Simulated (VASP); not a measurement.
# GaSb: structure and properties in VASP, part 4 of 5

Aim: relax GaSb, then compute properties on the relaxed cell. The start is a computed cell from the Materials Project.

VASP 6.6.1; optB86b-vdW; plane waves and PAW (Ga_d, Sb).

So far. Step 6 (Total and projected DOS (optB86b-vdW)): The finer mesh and the other smearing move the Fermi level by -0.02 eV from the 6×6×6 run, a small shift, which tests the Fermi level alone. Of the states within 0.3 eV of the Fermi level, the largest shares in the PAW spheres are Sb p 36 % and Ga p 14 %. The rest lies in smaller channels or between the spheres. Step 7 (Vibrations at Γ (optB86b-vdW)): The three acoustic modes lie within 0.2 cm⁻¹ of zero, and all others are real.

## (8) Independent-particle dielectric function (optB86b-vdW)

LOPTICS sums transitions from filled to empty bands. NBANDS is raised for it.

Contents of INCAR:

```
SYSTEM = GaSb
PREC = Accurate
ENCUT = 400
EDIFF = 1E-06
NELM = 100
ISMEAR = 0
SIGMA = 0.05
LREAL = .FALSE.
ALGO = Normal
GGA = MK
AGGAC = 0
LUSE_VDW = .TRUE.
PARAM1 = 0.1234
PARAM2 = 1
LASPH = .TRUE.
NBANDS = 25
LORBIT = 11
LWAVE = .FALSE.
LCHARG = .FALSE.
KPAR = 2
LOPTICS = .TRUE.
NEDOS = 1500
CSHIFT = 0.1
```

Contents of POSCAR:

```
GaSb
1.0
    0.0000000000      3.0811761586      3.0811761586
    3.0811761586      0.0000000000      3.0811761586
    3.0811761586      3.0811761586      0.0000000000
Ga Sb
1 1
Direct
    0.0000000000      0.0000000000      0.0000000000
    0.7500000000      0.7500000000      0.7500000000
```

Contents of KPOINTS:

```
Automatic mesh
0
Gamma
9 9 9
0 0 0
```

Potentials, in the order of the species: Ga_d and Sb (PBE family, release 64).

On the command line:

```console
$ mpirun -np 2 vasp_std
```

The program printed:

```text
[... set-up lines as in an earlier step ...]
 entering main loop
       N       E                     dE             d eps       ncg     rms          rms(c)
DAV:   1     0.110811698187E+03    0.11081E+03   -0.65778E+03  1951   0.760E+02
DAV:   2     0.104521150501E+02   -0.10036E+03   -0.93120E+02  1831   0.256E+02
DAV:   3    -0.187805687659E+01   -0.12330E+02   -0.12226E+02  2157   0.578E+01
DAV:   4    -0.216457188027E+01   -0.28652E+00   -0.28638E+00  2051   0.963E+00
DAV:   5    -0.216887530412E+01   -0.43034E-02   -0.43029E-02  2349   0.116E+00    0.292E+00
DAV:   6    -0.212241289075E+01    0.46462E-01   -0.40038E-02  2479   0.232E+00    0.171E+00
DAV:   7    -0.210704224924E+01    0.15371E-01   -0.29083E-02  2140   0.101E+00    0.317E-01
DAV:   8    -0.210781037444E+01   -0.76813E-03   -0.36900E-03  2047   0.437E-01    0.973E-02
DAV:   9    -0.210816120221E+01   -0.35083E-03   -0.48373E-04  1998   0.125E-01    0.262E-02
DAV:  10    -0.210817265111E+01   -0.11449E-04   -0.21617E-05  2139   0.280E-02    0.113E-02
DAV:  11    -0.210818736271E+01   -0.14712E-04   -0.14215E-05  1918   0.176E-02    0.580E-03
DAV:  12    -0.210818773987E+01   -0.37716E-06   -0.89025E-07  2090   0.579E-03
   1 F= -.21081877E+01 E0= -.21081348E+01  d E =-.105804E-03
 optical routines
 imaginary and real dielectric function
 recalculating local potential from charge density
 direction            1
 direction            2
 direction            3
```

Wall time 37 s (2 MPI ranks of AMD EPYC 7R43, shared host); peak memory 0.68 GiB.

Parts of OUTCAR (step 8):

```text
   k-points           NKPTS =     35   k-points in BZ     NKDIM =     35   number of bands    NBANDS=     25

   NELECT =      18.0000    total number of electrons

 E-fermi :   4.5787

 k-point     1 :       0.0000    0.0000    0.0000
  band No.  band energies     occupation
    ...
      6      -6.7873      2.00000
      7       4.3603      2.00000
      8       4.5635      1.33335
      9       4.5635      1.33335
     10       4.5635      1.33329
     11       7.3225      0.00000
     12       7.3225      0.00000
     13       7.3225      0.00000
     14      10.3191      0.00000
     15      13.1356      0.00000
    ...

  Total       -0.0308042     -0.0308042     -0.0308042      0.0000000      0.0000000      0.0000000
  in kB       -0.8436076     -0.8436076     -0.8436076      0.0000000      0.0000000      0.0000000
  external PRESSURE =      -0.8436076 kB  Pullay stress =       0.0000000 kB

  FREE ENERGIE OF THE ION-ELECTRON SYSTEM (eV)
  ---------------------------------------------------
  free  energy   TOTEN  =        -2.1081877399 eV

  energy  without entropy=       -2.1080819358  energy(sigma->0) =       -2.10813484

Total vdW correction in eV:      4.1064248

Total vdW correction in eV:      4.1064248

 plasma frequency squared (from intraband transitions) (eV^2)
  --------------------------------------------------------------------------------------
       0.000       0.000      -0.000
       0.000       0.000      -0.000
       0.000       0.000       0.000

[... 14 parts as in an earlier step ...]

[... 3 further parts left out ...]
```

These are independent-particle spectra without excitons or local fields, and fine structure depends on the mesh and on CSHIFT. The intraband (Drude) part is not in this spectrum.

This step gave:

| Property | Result |
| --- | --- |
| bands | 25 |
| irreducible k-points | 35 |
| energy at zero smearing | -2.108 eV |
| Fermi energy | 4.579 eV |
| pressure | -0.08436 GPa |
| metallic | yes |

The imaginary dielectric function, xx has structure finer than the step of the table below, so its rows give means over 1 eV, whole bins alone (the curve runs from 0 to 25.0 eV). Peaks (eV: height): 0.2: 35.5, 1.4: 39.4, 2.7: 19.2, 3.5: 33.2, 4.7: 16.3.

Table of imaginary dielectric function, xx by photon energy; means over each step:

```csv
photon energy (eV),"imaginary dielectric function, xx"
1,15.9
2,14.2
3,19.9
4,14.6
5,9.49
6,3.77
7,2.63
8,1.79
9,1.27
10,0.730
11,0.593
12,0.429
13,0.315
14,0.229
15,0.171
16,0.149
17,0.140
18,0.151
19,0.161
20,0.119
21,0.0971
22,0.0651
23,0.0676
24,0.0648
```

The real dielectric function, xx by photon energy:

```
photon energy (eV)  real dielectric function, xx
               0.0                          57.8
               0.5                          18.3
               1.0                          33.7
               1.5                        -0.162
               2.0                          13.1
               2.5                          12.2
               3.0                          9.96
               3.5                         -2.74
               4.0                         -4.09
               4.5                         -3.53
               5.0                         -9.70
               5.5                         -5.71
               6.0                         -4.99
               6.5                         -3.18
               7.0                         -3.12
               7.5                         -2.44
               8.0                         -2.66
               8.5                         -1.78
               9.0                         -1.78
               9.5                         -1.80
              10.0                         -1.49
              10.5                         -1.04
              11.0                        -0.884
              11.5                        -0.734
              12.0                        -0.506
              12.5                        -0.482
              13.0                        -0.354
              13.5                        -0.289
              14.0                        -0.149
              14.5                       -0.0804
              15.0                        0.0370
              15.5                        0.0686
              16.0                         0.129
              16.5                         0.214
              17.0                         0.293
              17.5                         0.321
              18.0                         0.369
              18.5                         0.387
              19.0                         0.374
              19.5                         0.387
              20.0                         0.436
              20.5                         0.447
              21.0                         0.490
              21.5                         0.499
              22.0                         0.508
              22.5                         0.577
              23.0                         0.565
              23.5                         0.596
              24.0                         0.622
              24.5                         0.620
```

## (9) Volume scan with optB86b-vdW

An equation of state needs energies on both sides of the minimum, all on one mesh and cutoff.

Changes to INCAR since step 8:

```diff
@@ -15,3 +15,3 @@
 LASPH = .TRUE.
-NBANDS = 25
+NBANDS = 15
 LORBIT = 11
@@ -20,4 +20,2 @@
 KPAR = 2
-LOPTICS = .TRUE.
-NEDOS = 1500
-CSHIFT = 0.1
+ISIF = 2
```

Contents of POSCAR:

```
GaSb
1.0
    0.0000000000      3.0182773635      3.0182773635
    3.0182773635      0.0000000000      3.0182773635
    3.0182773635      3.0182773635      0.0000000000
Ga Sb
1 1
Direct
    0.0000000000      0.0000000000      0.0000000000
    0.7500000000      0.7500000000      0.7500000000
```

Contents of KPOINTS:

```
Automatic mesh
0
Gamma
6 6 6
0 0 0
```

On the command line:

```console
$ mpirun -np 2 vasp_std
```

The program printed:

```text
[... set-up lines as in an earlier step ...]
 entering main loop
       N       E                     dE             d eps       ncg     rms          rms(c)
DAV:   1     0.799503185768E+02    0.79950E+02   -0.76142E+03   488   0.130E+03
DAV:   2     0.319449649945E+01   -0.76756E+02   -0.74471E+02   578   0.269E+02
DAV:   3    -0.202946088708E+01   -0.52240E+01   -0.52110E+01   557   0.624E+01
DAV:   4    -0.211730044527E+01   -0.87840E-01   -0.87834E-01   637   0.909E+00
DAV:   5    -0.211893424901E+01   -0.16338E-02   -0.16338E-02   602   0.984E-01    0.317E+00
DAV:   6    -0.206105051618E+01    0.57884E-01   -0.66933E-02   712   0.416E+00    0.192E+00
DAV:   7    -0.204117542969E+01    0.19875E-01   -0.52267E-02   536   0.187E+00    0.318E-01
DAV:   8    -0.204196963841E+01   -0.79421E-03   -0.45268E-03   603   0.819E-01    0.101E-01
DAV:   9    -0.204235233492E+01   -0.38270E-03   -0.57554E-04   543   0.203E-01    0.350E-02
DAV:  10    -0.204236181249E+01   -0.94776E-05   -0.23999E-05   649   0.354E-02    0.145E-02
DAV:  11    -0.204237963930E+01   -0.17827E-04   -0.22462E-05   522   0.357E-02    0.548E-03
DAV:  12    -0.204237995467E+01   -0.31537E-06   -0.64040E-07   499   0.813E-03
   1 F= -.20423800E+01 E0= -.20423792E+01  d E =-.147252E-05
```

Wall time 27 s (2 MPI ranks); peak memory 0.58 GiB; 51 s of CPU time.

Parts of OUTCAR (step 9):

```text
   ENCUT  =  400.0 eV  29.40 Ry    5.42 a.u.   6.96  6.96  6.96*2*pi/ulx,y,z

   NELECT =      18.0000    total number of electrons

 E-fermi :   5.3353

 k-point     1 :       0.0000    0.0000    0.0000
  band No.  band energies     occupation
    ...
      5      -9.9267      2.00000
      6      -6.5758      2.00000
      7       5.2104      1.99959
      8       5.2104      1.99959
      9       5.2104      1.99959
     10       5.4495      0.00124
     11       7.9459      0.00000
     12       7.9459      0.00000
     13       7.9459      0.00000
     14      11.0322      0.00000
    ...

Total vdW correction in eV:      4.0350806

  Total        1.1342010      1.1342010      1.1342010     -0.0000000     -0.0000000     -0.0000000
  in kB       33.0440421     33.0440421     33.0440421     -0.0000000     -0.0000000     -0.0000000
  external PRESSURE =      33.0440421 kB  Pullay stress =       0.0000000 kB

 POSITION                                       TOTAL-FORCE (eV/Angst)
 -----------------------------------------------------------------------------------
      0.00000      0.00000      0.00000         0.000000      0.000000      0.000000
      4.52742      4.52742      4.52742        -0.000000     -0.000000     -0.000000
 -----------------------------------------------------------------------------------
    total drift:                               -0.000003     -0.000003     -0.000003

  FREE ENERGIE OF THE ION-ELECTRON SYSTEM (eV)
  ---------------------------------------------------
  free  energy   TOTEN  =        -2.0423799547 eV

  energy  without entropy=       -2.0423784822  energy(sigma->0) =       -2.04237922

Total vdW correction in eV:      4.0350803

[... 4 parts as in an earlier step ...]

[... 12 further parts left out ...]
```

The gap is read on the k-mesh alone, so it is an upper bound where the band edges lie off the mesh. The scan keeps the cell's shape and the fractional positions fixed.

Numbers from this step:

```
bands                          : 15
irreducible k-points           : 16
free energy (TOTEN)            : -2.042 eV
Fermi energy                   : 5.335 eV
pressure                       : 3.304 GPa
metallic                       : no
valence top at k               : 0, 0, 0
conduction bottom at k         : 0, 0, 0
least direct gap at k          : 0, 0, 0
gap on the k-mesh              : 0.2391 eV
least direct gap on the k-mesh : 0.2391 eV
```

The pressure here is 3.30 GPa.

## (10) Volume scan with optB86b-vdW (run 2)

INCAR is that of step 9.

Contents of POSCAR:

```
GaSb
1.0
    0.0000000000      3.0395335382      3.0395335382
    3.0395335382      0.0000000000      3.0395335382
    3.0395335382      3.0395335382      0.0000000000
Ga Sb
1 1
Direct
    0.0000000000      0.0000000000      0.0000000000
    0.7500000000      0.7500000000      0.7500000000
```

KPOINTS is that of step 9.

On the command line:

```console
$ mpirun -np 2 vasp_std
```

The program printed:

```text
[... set-up lines as in an earlier step ...]
 entering main loop
       N       E                     dE             d eps       ncg     rms          rms(c)
DAV:   1     0.775007281227E+02    0.77501E+02   -0.77270E+03   488   0.127E+03
DAV:   2     0.322073615660E+01   -0.74280E+02   -0.71498E+02   543   0.261E+02
DAV:   3    -0.204465442729E+01   -0.52654E+01   -0.52528E+01   578   0.618E+01
DAV:   4    -0.213269197041E+01   -0.88038E-01   -0.88023E-01   580   0.912E+00
DAV:   5    -0.213463480293E+01   -0.19428E-02   -0.19428E-02   651   0.114E+00    0.309E+00
DAV:   6    -0.208005000029E+01    0.54585E-01   -0.65837E-02   691   0.408E+00    0.186E+00
DAV:   7    -0.206164265488E+01    0.18407E-01   -0.49300E-02   557   0.181E+00    0.316E-01
DAV:   8    -0.206241761308E+01   -0.77496E-03   -0.44221E-03   589   0.800E-01    0.944E-02
DAV:   9    -0.206280139101E+01   -0.38378E-03   -0.56384E-04   557   0.209E-01    0.345E-02
DAV:  10    -0.206281309666E+01   -0.11706E-04   -0.24435E-05   600   0.370E-02    0.135E-02
DAV:  11    -0.206283099343E+01   -0.17897E-04   -0.21949E-05   515   0.345E-02    0.577E-03
DAV:  12    -0.206283131930E+01   -0.32588E-06   -0.67462E-07   521   0.807E-03
   1 F= -.20628313E+01 E0= -.20627264E+01  d E =-.209786E-03
```

The job ended after 26 s (2 MPI ranks; peak memory 0.58 GiB).

From OUTCAR (step 10):

```text
   ENCUT  =  400.0 eV  29.40 Ry    5.42 a.u.   7.01  7.01  7.01*2*pi/ulx,y,z

   NELECT =      18.0000    total number of electrons

 E-fermi :   5.0421

 k-point     1 :       0.0000    0.0000    0.0000
  band No.  band energies     occupation
    ...
      5     -10.1062      2.00000
      6      -6.6462      2.00000
      7       4.9879      1.87425
      8       4.9879      1.87425
      9       4.9879      1.87424
     10       5.0733      0.37725
     11       7.7306      0.00000
     12       7.7306      0.00000
     13       7.7306      0.00000
     14      10.7875      0.00000
    ...

Total vdW correction in eV:      4.0604445

  Total        0.7161561      0.7161561      0.7161561      0.0000000      0.0000000      0.0000000
  in kB       20.4299580     20.4299580     20.4299580      0.0000000      0.0000000      0.0000000
  external PRESSURE =      20.4299580 kB  Pullay stress =       0.0000000 kB

 POSITION                                       TOTAL-FORCE (eV/Angst)
 -----------------------------------------------------------------------------------
      0.00000      0.00000      0.00000         0.000000     -0.000000      0.000000
      4.55930      4.55930      4.55930        -0.000000      0.000000     -0.000000
 -----------------------------------------------------------------------------------
    total drift:                               -0.000003     -0.000003     -0.000003

  FREE ENERGIE OF THE ION-ELECTRON SYSTEM (eV)
  ---------------------------------------------------
  free  energy   TOTEN  =        -2.0628313193 eV

  energy  without entropy=       -2.0626215334  energy(sigma->0) =       -2.06272643

Total vdW correction in eV:      4.0604439

[... 4 parts as in an earlier step ...]

[... 12 further parts left out ...]
```

The gap is under twice the smearing width, so the edge states are partly filled and the run can't tell a small gap from a semimetal.

Numbers from this step:

| Item | Value |
| --- | --- |
| free energy (TOTEN) | -2.063 eV |
| energy at zero smearing | -2.063 eV |
| Fermi energy | 5.042 eV |
| pressure | 2.043 GPa |
| gap on the k-mesh | 0.08540 eV |
| least direct gap on the k-mesh | 0.08540 eV |

The pressure falls from 3.30 to 2.04 GPa.

## (11) Volume scan with optB86b-vdW (run 3)

INCAR is that of step 10.

Contents of POSCAR:

```
GaSb
1.0
    0.0000000000      3.0604965009      3.0604965009
    3.0604965009      0.0000000000      3.0604965009
    3.0604965009      3.0604965009      0.0000000000
Ga Sb
1 1
Direct
    0.0000000000      0.0000000000      0.0000000000
    0.7500000000      0.7500000000      0.7500000000
```

KPOINTS is that of step 10.

On the command line:

```console
$ mpirun -np 2 vasp_std
```

The program printed:

```text
[... set-up lines as in an earlier step ...]
 entering main loop
       N       E                     dE             d eps       ncg     rms          rms(c)
DAV:   1     0.801074996256E+02    0.80107E+02   -0.76481E+03   480   0.127E+03
DAV:   2     0.324291900210E+01   -0.76865E+02   -0.74569E+02   529   0.267E+02
DAV:   3    -0.204953024558E+01   -0.52924E+01   -0.52820E+01   571   0.619E+01
DAV:   4    -0.213972500952E+01   -0.90195E-01   -0.90181E-01   571   0.926E+00
[...]
DAV:  10    -0.207518920643E+01   -0.16569E-04   -0.24958E-05   621   0.359E-02    0.119E-02
DAV:  11    -0.207520626818E+01   -0.17062E-04   -0.20378E-05   536   0.338E-02    0.515E-03
DAV:  12    -0.207520670018E+01   -0.43200E-06   -0.77464E-07   516   0.877E-03
   1 F= -.20752067E+01 E0= -.20750232E+01  d E =-.367015E-03
```

Run time: 26 s. Hardware: 2 MPI ranks; peak memory 0.58 GiB; 50 s of CPU time.

From OUTCAR (step 11):

```text
  Total        0.3696155      0.3696155      0.3696155      0.0000000      0.0000000      0.0000000
  in kB       10.3289249     10.3289249     10.3289249      0.0000000      0.0000000      0.0000000
  external PRESSURE =      10.3289249 kB  Pullay stress =       0.0000000 kB

 POSITION                                       TOTAL-FORCE (eV/Angst)
 -----------------------------------------------------------------------------------
      0.00000      0.00000      0.00000         0.000000      0.000000     -0.000000
      4.59074      4.59074      4.59074        -0.000000     -0.000000      0.000000
 -----------------------------------------------------------------------------------
    total drift:                               -0.000003     -0.000003     -0.000003

  FREE ENERGIE OF THE ION-ELECTRON SYSTEM (eV)
  ---------------------------------------------------
  free  energy   TOTEN  =        -2.0752067002 eV

  energy  without entropy=       -2.0748396850  energy(sigma->0) =       -2.07502319

[... 1 part as in an earlier step ...]

[... 2 further parts left out ...]
[key lines of the parts left out:]
E-fermi :   4.7907
```

The pressure falls from 2.04 to 1.03 GPa.

The run ends at a pressure of 1.03 GPa.

## (12) Volume scan with optB86b-vdW (run 4)

INCAR is that of step 11.

Contents of POSCAR:

```
GaSb
1.0
    0.0000000000      3.0811761586      3.0811761586
    3.0811761586      0.0000000000      3.0811761586
    3.0811761586      3.0811761586      0.0000000000
Ga Sb
1 1
Direct
    0.0000000000      0.0000000000      0.0000000000
    0.7500000000      0.7500000000      0.7500000000
```

KPOINTS is that of step 11.

On the command line:

```console
$ mpirun -np 2 vasp_std
```

The program printed:

```text
[... set-up lines as in an earlier step ...]
 entering main loop
       N       E                     dE             d eps       ncg     rms          rms(c)
[... 12 cycles as in an earlier step ...]
   1 F= -.20800867E+01 E0= -.20799082E+01  d E =-.357089E-03
```

Elapsed: 26 s, on 2 MPI ranks; peak memory 0.58 GiB.

Parts of OUTCAR (step 12):

```text
[... 6 parts as in an earlier step ...]

[... 1 further part left out ...]
[key lines of the parts left out:]
E-fermi :   4.5866
```

The pressure falls from 1.03 to 0.00 GPa.

The run ends at a pressure of 0.00 GPa.

(Continued in part 5 of 5.)

[Lines on the potential files, build, host, timing and source positions are cut from VASP's logs without a mark.]

[Logs are printed without paths, hosts, clocks, repeated set-up lines and the standing remarks that a program may print on its own settings, such as how far it seeks lower states.]

[Hosts, paths, dates, database ids (printed as entryN), source tags and the programs' standing remarks are cut or masked in the printed files.]

[A measured line is paired with the nearest computed mode of its activity, which favours agreement.]

[In band tables of VASP the shares of atoms and orbitals are scaled to a sum of 1 inside the atoms' spheres.]
